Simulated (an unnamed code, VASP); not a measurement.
# Ga2O3 in two plane-wave programs

Wanted: the spread between two codes on one cell, functional and k mesh. The cell is taken from a series of runs on this material, whose earlier steps may have relaxed, scaled, displaced or heated it; both programs get it as it stands.

Main program and level: unnamed code; plane waves, with VASP 6.6.1 beside it; PBEsol.

## (1) The starting structure

It takes space group R-3c (No. 167, trigonal). The conventional cell has a = 5.000 Å, b = 5.000 Å, c = 13.448 Å, α = 90.00°, β = 90.00°, γ = 120.00°. Nearest to Ga lie 6 O at 1.93 to 2.08 Å. Nearest to O lie 4 Ga at 1.93 to 2.08 Å. Farther neighbours and most contacts between anions are not listed.

Structure file:

```cif
data_structure
_symmetry_space_group_name_H-M 'P 1'
_symmetry_Int_Tables_number 1
_cell_length_a 5.3318
_cell_length_b 5.3318
_cell_length_c 5.3318
_cell_angle_alpha 55.929
_cell_angle_beta 55.929
_cell_angle_gamma 55.929
_cell_volume 97.07
loop_
_atom_site_label
_atom_site_type_symbol
_atom_site_fract_x
_atom_site_fract_y
_atom_site_fract_z
_atom_site_occupancy
Ga1 Ga 0.85571 0.85571 0.85571 1
Ga2 Ga 0.64429 0.64429 0.64429 1
Ga3 Ga 0.14429 0.14429 0.14429 1
Ga4 Ga 0.35571 0.35571 0.35571 1
O5 O 0.75000 0.44720 0.05280 1
O6 O 0.44720 0.05280 0.75000 1
O7 O 0.05280 0.75000 0.44720 1
O8 O 0.25000 0.55280 0.94720 1
O9 O 0.94720 0.25000 0.55280 1
O10 O 0.55280 0.94720 0.25000 1
```

## (2) VASP: dielectric response, PBEsol

The response to a field tests empty states and converges slowly with the mesh.

Lines of VASP's logs that name or quote its potential files are left out.

INCAR reads:

```
SYSTEM = Ga2O3
PREC = Accurate
ENCUT = 520
EDIFF = 1E-08
NELM = 120
ISMEAR = 0
SIGMA = 0.01
LREAL = .FALSE.
ALGO = Normal
GGA = PS
NBANDS = 54
LORBIT = 11
LWAVE = .FALSE.
LCHARG = .FALSE.
ISIF = 2
LEPSILON = .TRUE.
LASPH = .TRUE.
GGA_COMPAT = .FALSE.
EFERMI = MIDGAP
KPAR = 2
```

POSCAR reads:

```
Ga2O3
1.0
    2.5002359506      1.4435118991      4.4825778467
   -2.5002359506      1.4435118991      4.4825778467
    0.0000000000     -2.8870237982      4.4825778467
Ga O
4 6
Direct
    0.8557125801      0.8557125801      0.8557125801
    0.6442874199      0.6442874199      0.6442874199
    0.1442874199      0.1442874199      0.1442874199
    0.3557125801      0.3557125801      0.3557125801
    0.7500000000      0.4471968070      0.0528031930
    0.4471968070      0.0528031930      0.7500000000
    0.0528031930      0.7500000000      0.4471968070
    0.2500000000      0.5528031930      0.9471968070
    0.9471968070      0.2500000000      0.5528031930
    0.5528031930      0.9471968070      0.2500000000
```

KPOINTS reads:

```
Automatic mesh
0
Gamma
6 6 6
0 0 0
```

Potentials, in the order of the species: Ga_d and O (PBE family, release 64).

Run with:

```sh
mpirun -np 2 vasp_std
```

Numbers of over 12 decimals in the logs are rounded to 6 here.

What it wrote:

```text
[banner, memory and clock lines left out]
running    2 mpi-ranks, on    1 nodes
 distrk:  each k-point on    1 cores,    2 groups
 distr:  one band on    1 cores,    1 groups

 POSCAR found type information on POSCAR GaO
 POSCAR found :  2 types and      10 ions
|                                                                             |
|               ----> ADVICE to this user running VASP <----                  |
|                                                                             |
|     You enforced a specific xc type in the INCAR file but a different       |
|     [... a line on the potential file left out ...]
|     I HOPE YOU KNOW WHAT YOU ARE DOING!                                     |
|                                                                             |

 LDA part: xc-table for (Slater+PW92), standard interpolation
 POSCAR, INCAR and KPOINTS ok, starting setup
 FFT: planning ... GRIDC
 FFT: planning ... GRID_SOFT
 FFT: planning ... GRID
 WAVECAR not read
 entering main loop
       N       E                     dE             d eps       ncg     rms          rms(c)
DAV:   1     0.120563269770E+04    0.12056E+04   -0.39820E+04  4120   0.305E+03
DAV:   2     0.197537535423E+03   -0.10081E+04   -0.95070E+03  3536   0.821E+02
DAV:   3    -0.512006089740E+02   -0.24874E+03   -0.24254E+03  4040   0.264E+02
DAV:   4    -0.705433296941E+02   -0.19343E+02   -0.19134E+02  4290   0.803E+01
DAV:   5    -0.712645656290E+02   -0.72124E+00   -0.71960E+00  4570   0.159E+01    0.157E+01
DAV:   6    -0.638137076009E+02    0.74509E+01   -0.25574E+01  6214   0.593E+01    0.454E+00
DAV:   7    -0.638931587275E+02   -0.79451E-01   -0.25876E+00  3860   0.879E+00    0.314E+00
DAV:   8    -0.638391711174E+02    0.53988E-01   -0.46316E-01  5264   0.513E+00    0.128E+00
DAV:   9    -0.638072104576E+02    0.31961E-01   -0.16683E-01  5492   0.441E+00    0.151E-01
DAV:  10    -0.638080629067E+02   -0.85245E-03   -0.10306E-02  4644   0.933E-01    0.504E-02
DAV:  11    -0.638081223158E+02   -0.59409E-04   -0.11378E-03  4524   0.413E-01    0.252E-02
DAV:  12    -0.638081317899E+02   -0.94740E-05   -0.18282E-04  4254   0.114E-01    0.155E-02
DAV:  13    -0.638081321440E+02   -0.35419E-06   -0.22806E-05  4794   0.273E-02    0.283E-03
DAV:  14    -0.638081318924E+02    0.25162E-06   -0.14470E-06  4604   0.908E-03    0.144E-03
DAV:  15    -0.638081316830E+02    0.20944E-06   -0.42021E-07  5460   0.115E-02    0.107E-03
DAV:  16    -0.638081318181E+02   -0.13516E-06   -0.16315E-07  4936   0.350E-03    0.430E-04
DAV:  17    -0.638081318773E+02   -0.59199E-07   -0.51092E-08  3638   0.294E-03    0.130E-04
DAV:  18    -0.638081318671E+02    0.10250E-07   -0.41302E-09  2208   0.613E-04    0.251E-05
DAV:  19    -0.638081318673E+02   -0.18008E-09   -0.11854E-09  2298   0.256E-04
   1 F= -.63808132E+02 E0= -.63808132E+02  d E =0.000000E+00
 Linear response reoptimize wavefunctions to high precision
DAV:   1    -0.638081318656E+02    0.16789E-08   -0.30825E-10  2244   0.184E-04
DAV:   2    -0.638081318655E+02    0.43656E-10   -0.12812E-10  2274   0.834E-05
 Linear response G [H, r] |phi>, progress :
  Direction:   1
       N       E                     dE             d eps       ncg     rms
RMM:   1    -0.233111687057E+03   -0.23311E+03    0.97865E+01  5128   0.345E+02
RMM:   2    -0.234147876132E+03   -0.10362E+01   -0.58804E+02  6170   0.846E+01
RMM:   3    -0.240438044249E+03   -0.62902E+01   -0.31011E+01  6829   0.258E+01
RMM:   4    -0.241020556610E+03   -0.58251E+00   -0.24423E+00  6951   0.651E+00
RMM:   5    -0.241057549978E+03   -0.36993E-01   -0.25558E-01  7201   0.185E+00
RMM:   6    -0.241060060790E+03   -0.25108E-02   -0.33311E-02  7250   0.587E-01
RMM:   7    -0.241060605945E+03   -0.54516E-03   -0.62362E-03  7576   0.216E-01
RMM:   8    -0.241060701021E+03   -0.95076E-04   -0.22553E-03  7587   0.852E-02
RMM:   9    -0.241060679491E+03    0.21530E-04   -0.11994E-03  7801   0.379E-02
RMM:  10    -0.241060661968E+03    0.17523E-04   -0.88881E-04  7695   0.205E-02
RMM:  11    -0.241060670865E+03   -0.88975E-05   -0.96656E-04  7779   0.146E-02
RMM:  12    -0.241060750889E+03   -0.80024E-04   -0.18530E-03  7686   0.125E-02
RMM:  13    -0.241060549819E+03    0.20107E-03    0.27435E-05  7601   0.118E-02
RMM:  14    -0.241060827545E+03   -0.27773E-03   -0.25832E-03  7511   0.116E-02
RMM:  15    -0.241060490133E+03    0.33741E-03    0.52281E-04  7537   0.115E-02
 Linear response G [H, r] |phi>, progress :
  Direction:   2
       N       E                     dE             d eps       ncg     rms
RMM:   1    -0.235459602208E+03   -0.23546E+03    0.83057E+01  5066   0.344E+02
RMM:   2    -0.235579688236E+03   -0.12009E+00   -0.54554E+02  6229   0.829E+01
RMM:   3    -0.242556781435E+03   -0.69771E+01   -0.30743E+01  6851   0.252E+01
RMM:   4    -0.243066918049E+03   -0.51014E+00   -0.24179E+00  6936   0.637E+00
[...]
RMM:  14    -0.243099003070E+03   -0.38453E-04   -0.21314E-04  7341   0.116E-02
RMM:  15    -0.243098905876E+03    0.97194E-04    0.73931E-04  7340   0.115E-02
 Linear response G [H, r] |phi>, progress :
  Direction:   3
       N       E                     dE             d eps       ncg     rms
RMM:   1    -0.230819161366E+03   -0.23082E+03    0.15202E+02  5160   0.327E+02
RMM:   2    -0.235817490859E+03   -0.49983E+01   -0.54592E+02  6170   0.808E+01
[...]
RMM:   6    -0.953100344154E+00   -0.21620E-04   -0.13605E-04  7040   0.241E-02
RMM:   7    -0.953104659927E+00   -0.43158E-05   -0.27076E-05  7119   0.987E-03
RMM:   8    -0.953105546486E+00   -0.88656E-06   -0.61055E-06  7104   0.411E-03
RMM:   9    -0.953105720053E+00   -0.17357E-06   -0.12087E-06  6783   0.181E-03
RMM:  10    -0.953105765278E+00   -0.45225E-07   -0.36808E-07  6377   0.878E-04
RMM:  11    -0.953105771059E+00   -0.57814E-08   -0.12175E-07  6154   0.512E-04
RMM:  12    -0.953105773786E+00   -0.27266E-08   -0.11001E-07  5636   0.389E-04
RMM:  13    -0.953105771326E+00    0.24596E-08   -0.71869E-08  5319   0.349E-04
 change of polarisation eV/A/(eV/A) component  2 :    -0.087     1.906    -0.151
 dielectric tensor                  component  2 :    -0.162     4.554    -0.282
 Linear response to external field (no local field effect), progress :
  Direction:   3
       N       E                     dE             d eps       ncg     rms          rms(c)
RMM:   1    -0.266051284122E+00   -0.26605E+00    0.38173E+00  4152   0.825E+00
RMM:   2    -0.874746112071E+00   -0.60869E+00   -0.56342E-01  6693   0.225E+00
RMM:   3    -0.903063907693E+00   -0.28318E-01   -0.77274E-02  7007   0.622E-01
RMM:   4    -0.904600626843E+00   -0.15367E-02   -0.48524E-03  7053   0.165E-01
RMM:   5    -0.904702376989E+00   -0.10175E-03   -0.54752E-04  7005   0.567E-02
RMM:   6    -0.904720387824E+00   -0.18011E-04   -0.10289E-04  7023   0.219E-02
RMM:   7    -0.904723202793E+00   -0.28150E-05   -0.19552E-05  7050   0.910E-03
RMM:   8    -0.904723866560E+00   -0.66377E-06   -0.40536E-06  7004   0.378E-03
RMM:   9    -0.904723978774E+00   -0.11221E-06   -0.85499E-07  6617   0.167E-03
RMM:  10    -0.904724011758E+00   -0.32984E-07   -0.27661E-07  6192   0.816E-04
RMM:  11    -0.904724012863E+00   -0.11044E-08   -0.11645E-07  5931   0.509E-04
RMM:  12    -0.904724013924E+00   -0.10608E-08   -0.98541E-08  5504   0.392E-04
 change of polarisation eV/A/(eV/A) component  3 :    -0.061    -0.151     1.809
 dielectric tensor                  component  3 :    -0.114    -0.282     4.373
 Linear response to external field, progress :
  Direction:   1
       N       E                     dE             d eps       ncg     rms          rms(c)
RMM:   1    -0.289117359453E+00   -0.28912E+00    0.37972E+00  8822   0.828E+00
RMM:   2    -0.909192072305E+00   -0.62007E+00   -0.47628E-01 14215   0.228E+00    0.149E+00
RMM:   3    -0.928641508271E+00   -0.19449E-01   -0.80552E-02 14453   0.799E-01    0.873E-01
RMM:   4    -0.963610378874E+00   -0.34969E-01   -0.16354E-02 14268   0.603E-01    0.573E-02
RMM:   5    -0.965503711978E+00   -0.18933E-02   -0.15077E-03 14130   0.177E-01    0.401E-02
RMM:   6    -0.967438990455E+00   -0.19353E-02   -0.19779E-04 14845   0.605E-02    0.115E-02
RMM:   7    -0.967353134726E+00    0.85856E-04   -0.23984E-05 14958   0.187E-02    0.455E-03
RMM:   8    -0.967363886298E+00   -0.10752E-04   -0.44761E-06 15096   0.693E-03    0.133E-03
RMM:   9    -0.967418403644E+00   -0.54517E-04   -0.20646E-07 14886   0.298E-03    0.438E-04
RMM:  10    -0.967416891330E+00    0.15123E-05   -0.61975E-07 15011   0.123E-03    0.144E-04
RMM:  11    -0.967419798318E+00   -0.29070E-05   -0.74364E-08 15080   0.612E-04    0.545E-05
RMM:  12    -0.967419786770E+00    0.11548E-07   -0.22819E-07 14332   0.400E-04    0.292E-05
RMM:  13    -0.967420198041E+00   -0.41127E-06   -0.43329E-07 12352   0.343E-04    0.659E-06
 change of polarisation eV/A/(eV/A) component  1 :     1.826    -0.045    -0.103
 dielectric tensor                  component  1 :     4.404    -0.084    -0.192
 Linear response to external field, progress :
  Direction:   2
       N       E                     dE             d eps       ncg     rms          rms(c)
RMM:   1    -0.289650419257E+00   -0.28965E+00    0.37919E+00  8804   0.830E+00
RMM:   2    -0.909707659791E+00   -0.62006E+00   -0.48105E-01 14201   0.229E+00    0.149E+00
RMM:   3    -0.928674945883E+00   -0.18967E-01   -0.79937E-02 14455   0.802E-01    0.873E-01
RMM:   4    -0.963362609493E+00   -0.34688E-01   -0.16237E-02 14293   0.602E-01    0.580E-02
RMM:   5    -0.965501570876E+00   -0.21390E-02   -0.15189E-03 14161   0.176E-01    0.408E-02
RMM:   6    -0.967280237093E+00   -0.17787E-02   -0.19402E-04 14866   0.602E-02    0.110E-02
RMM:   7    -0.967352528214E+00   -0.72291E-04   -0.24390E-05 15012   0.184E-02    0.476E-03
RMM:   8    -0.967356212709E+00   -0.36845E-05   -0.43017E-06 15183   0.716E-03    0.102E-03
RMM:   9    -0.967417133442E+00   -0.60921E-04   -0.80598E-07 14941   0.274E-03    0.418E-04
RMM:  10    -0.967418281831E+00   -0.11484E-05   -0.72127E-07 15032   0.120E-03    0.897E-05
RMM:  11    -0.967419473252E+00   -0.11914E-05   -0.31425E-07 15254   0.567E-04    0.433E-05
RMM:  12    -0.967419861524E+00   -0.38827E-06   -0.28310E-07 13725   0.391E-04    0.213E-05
RMM:  13    -0.967420062255E+00   -0.20073E-06   -0.31969E-07 12200   0.339E-04    0.272E-06
 change of polarisation eV/A/(eV/A) component  2 :    -0.045     1.826    -0.000
 dielectric tensor                  component  2 :    -0.084     4.404    -0.000
 Linear response to external field, progress :
  Direction:   3
       N       E                     dE             d eps       ncg     rms          rms(c)
RMM:   1    -0.266051284122E+00   -0.26605E+00    0.38173E+00  4152   0.825E+00
RMM:   2    -0.874766486718E+00   -0.60872E+00   -0.56363E-01  6696   0.225E+00    0.144E+00
RMM:   3    -0.893920616886E+00   -0.19154E-01   -0.78292E-02  6778   0.801E-01    0.849E-01
RMM:   4    -0.929127587559E+00   -0.35207E-01   -0.14935E-02  6749   0.582E-01    0.549E-02
RMM:   5    -0.930029776528E+00   -0.90219E-03   -0.14460E-03  6878   0.163E-01    0.347E-02
RMM:   6    -0.931937757679E+00   -0.19080E-02   -0.15274E-04  6740   0.542E-02    0.608E-03
RMM:   7    -0.931703940471E+00    0.23382E-03   -0.26778E-05  6717   0.178E-02    0.289E-03
RMM:   8    -0.931855839871E+00   -0.15190E-03   -0.50327E-06  6577   0.754E-03    0.493E-04
RMM:   9    -0.931864778277E+00   -0.89384E-05   -0.19933E-06  7082   0.272E-03    0.291E-04
RMM:  10    -0.931879858474E+00   -0.15080E-04   -0.11550E-06  6699   0.139E-03    0.737E-05
RMM:  11    -0.931878121634E+00    0.17368E-05   -0.68190E-07  7107   0.650E-04    0.379E-05
RMM:  12    -0.931878878409E+00   -0.75678E-06   -0.25829E-07  6769   0.412E-04    0.999E-06
 change of polarisation eV/A/(eV/A) component  3 :    -0.061    -0.150     1.759
 dielectric tensor                  component  3 :    -0.114    -0.280     4.280
 Born effective charges drift removed
```

OUTCAR, selected parts (step 2):

```text
ion  position               nearest neighbor table
   1  0.856  0.856  0.856-   9 1.93  10 1.93   8 1.93   7 2.08   5 2.08   6 2.08   2 2.84
   2  0.644  0.644  0.644-   8 1.93  10 1.93   9 1.93   7 2.08   5 2.08   6 2.08   1 2.84
   3  0.144  0.144  0.144-   7 1.93   6 1.93   5 1.93   8 2.08   9 2.08  10 2.08   4 2.84
   4  0.356  0.356  0.356-   5 1.93   6 1.93   7 1.93   8 2.08   9 2.08  10 2.08   3 2.84
   5  0.750  0.447  0.053-   4 1.93   3 1.93   1 2.08   2 2.08
   6  0.447  0.053  0.750-   3 1.93   4 1.93   1 2.08   2 2.08
   7  0.053  0.750  0.447-   3 1.93   4 1.93   1 2.08   2 2.08
   8  0.250  0.553  0.947-   2 1.93   1 1.93   3 2.08   4 2.08
   9  0.947  0.250  0.553-   1 1.93   2 1.93   3 2.08   4 2.08
  10  0.553  0.947  0.250-   1 1.93   2 1.93   3 2.08   4 2.08

  LATTYP: Found a trigonal (rhomboedric) cell.
 ALAT       =     5.3318299451
 COS(alpha) =     0.5602160174

 Subroutine GETGRP returns: Found 12 space group operations
 (whereof  6 operations were pure point group operations)

The static configuration has the point symmetry S_6 .
 The point group associated with its full space group is D_3d.

 Found     32 irreducible k-points:

   k-points           NKPTS =     32   k-points in BZ     NKDIM =     32   number of bands    NBANDS=     54

   dimension x,y,z NGX =    40 NGY =   40 NGZ =   40
   dimension x,y,z NGXF=    80 NGYF=   80 NGZF=   80

   ENCUT  =  520.0 eV  38.22 Ry    6.18 a.u.   9.91  9.91  9.91*2*pi/ulx,y,z

   NELECT =      88.0000    total number of electrons

 k-points in reciprocal lattice and weights: Automatic mesh
   0.00000000  0.00000000  0.00000000       0.005
   0.16666667  0.00000000 -0.00000000       0.028
   0.33333333  0.00000000  0.00000000       0.028
   0.50000000  0.00000000  0.00000000       0.014
   0.16666667  0.16666667 -0.00000000       0.028
   0.33333333  0.16666667  0.00000000       0.056
   0.50000000  0.16666667  0.00000000       0.056
  -0.33333333  0.16666667 -0.00000000       0.056
  -0.16666667  0.16666667  0.00000000       0.028
[...]
-0.33333333  0.50000000  0.33333333       0.028
   0.50000000  0.50000000  0.50000000       0.005

 average (electrostatic) potential at core
       1 -63.3564       2 -63.3564       3 -63.3564       4 -63.3564       5 -69.1239
       6 -69.1239       7 -69.1239       8 -69.1239       9 -69.1239      10 -69.1239

  Total        0.3924393      0.3924393      0.3845093      0.0000000     -0.0000000      0.0000000
  in kB        6.4774281      6.4774281      6.3465395      0.0000000     -0.0000000      0.0000000
  external PRESSURE =       6.4337986 kB  Pullay stress =       0.0000000 kB

  energy-cutoff  :      520.00
  volume of cell :       97.07
      direct lattice vectors                 reciprocal lattice vectors
     2.500235951  1.443511899  4.482577847     0.199981126  0.115459157  0.074361973
    -2.500235951  1.443511899  4.482577847    -0.199981126  0.115459157  0.074361973
     0.000000000 -2.887023798  4.482577847     0.000000000 -0.230918314  0.074361973

 POSITION                                       TOTAL-FORCE (eV/Angst)
 -----------------------------------------------------------------------------------
      0.00000      0.00000     11.50739         0.000000     -0.000000      0.028276
      0.00000      0.00000      8.66421         0.000000     -0.000000     -0.028276
      0.00000      0.00000      1.94034         0.000000     -0.000000     -0.028276
      0.00000      0.00000      4.78353         0.000000     -0.000000      0.028276
      0.75708      1.57572      5.60322         0.004782     -0.008282     -0.000000
      0.98608     -1.44351      5.60322        -0.009563     -0.000000     -0.000000
     -1.74316     -0.13221      5.60322         0.004782      0.008282     -0.000000
     -0.75708     -1.57572      7.84451        -0.004782      0.008282     -0.000000
      1.74316      0.13221      7.84451        -0.004782     -0.008282     -0.000000
     -0.98608      1.44351      7.84451         0.009563     -0.000000     -0.000000
 -----------------------------------------------------------------------------------
    total drift:                               -0.000000      0.000000      0.000000

 MACROSCOPIC STATIC DIELECTRIC TENSOR (including local field effects in DFT)
 ------------------------------------------------------
           4.403896    -0.000000     0.000000
           0.000000     4.403896     0.000000
           0.000000     0.000000     4.279799
 ------------------------------------------------------

 PIEZOELECTRIC TENSOR (including local field effects)  for field in x, y, z        (C/m^2)
          XX          YY          ZZ          XY          YZ          ZX
  --------------------------------------------------------------------------------
  x     0.00000     0.00000     0.00000     0.00000     0.00000     0.00000
  y     0.00000     0.00000     0.00000     0.00000     0.00000     0.00000
  z     0.00000     0.00000     0.00000     0.00000     0.00000     0.00000

 BORN EFFECTIVE CHARGES (including local field effects) (in |e|, cummulative output)
 ---------------------------------------------------------------------------------
 ion    1
    1     3.29012     0.04760     0.00000
    2    -0.04760     3.29012     0.00000
    3     0.00000     0.00000     3.23094
 ion    2
    1     3.29012    -0.04760    -0.00000
    2     0.04760     3.29012     0.00000
    3    -0.00000     0.00000     3.23094
 ion    3
    1     3.29012     0.04760     0.00000
    2    -0.04760     3.29012     0.00000
    3     0.00000     0.00000     3.23094
 ion    4
    1     3.29012    -0.04760    -0.00000
    2     0.04760     3.29012     0.00000
    3    -0.00000     0.00000     3.23094
 ion    5
    1    -2.13865     0.09485    -0.31733
    2     0.09485    -2.24817    -0.18321
    3    -0.45845    -0.26468    -2.15396
 ion    6
    1    -2.30293     0.00000     0.00000
    2     0.00000    -2.08389     0.36642
    3     0.00000     0.52937    -2.15396
 ion    7
    1    -2.13865    -0.09485     0.31733
    2    -0.09485    -2.24817    -0.18321
    3     0.45845    -0.26468    -2.15396
 ion    8
    1    -2.13865     0.09485    -0.31733
    2     0.09485    -2.24817    -0.18321
    3    -0.45845    -0.26468    -2.15396
 ion    9
    1    -2.13865    -0.09485     0.31733
    2    -0.09485    -2.24817    -0.18321
    3     0.45845    -0.26468    -2.15396
 ion   10
    1    -2.30293     0.00000     0.00000
    2     0.00000    -2.08389     0.36642
    3     0.00000     0.52937    -2.15396
```

Energies printed during the response cycles are not total energies of the cell.

(Part 1 of 2 ends here.)

[Lines on the potential files, build, host, timing and source positions are cut from VASP's logs without a mark.]

[Logs are printed without paths, hosts, clocks, repeated set-up lines and the standing remarks that a program may print on its own settings, such as how far it seeks lower states.]

[Hosts, paths, dates, database ids (printed as entryN), source tags and the programs' standing remarks are cut or masked in the printed files.]

[VASP runs that did not converge can be left out without a line of their own.]
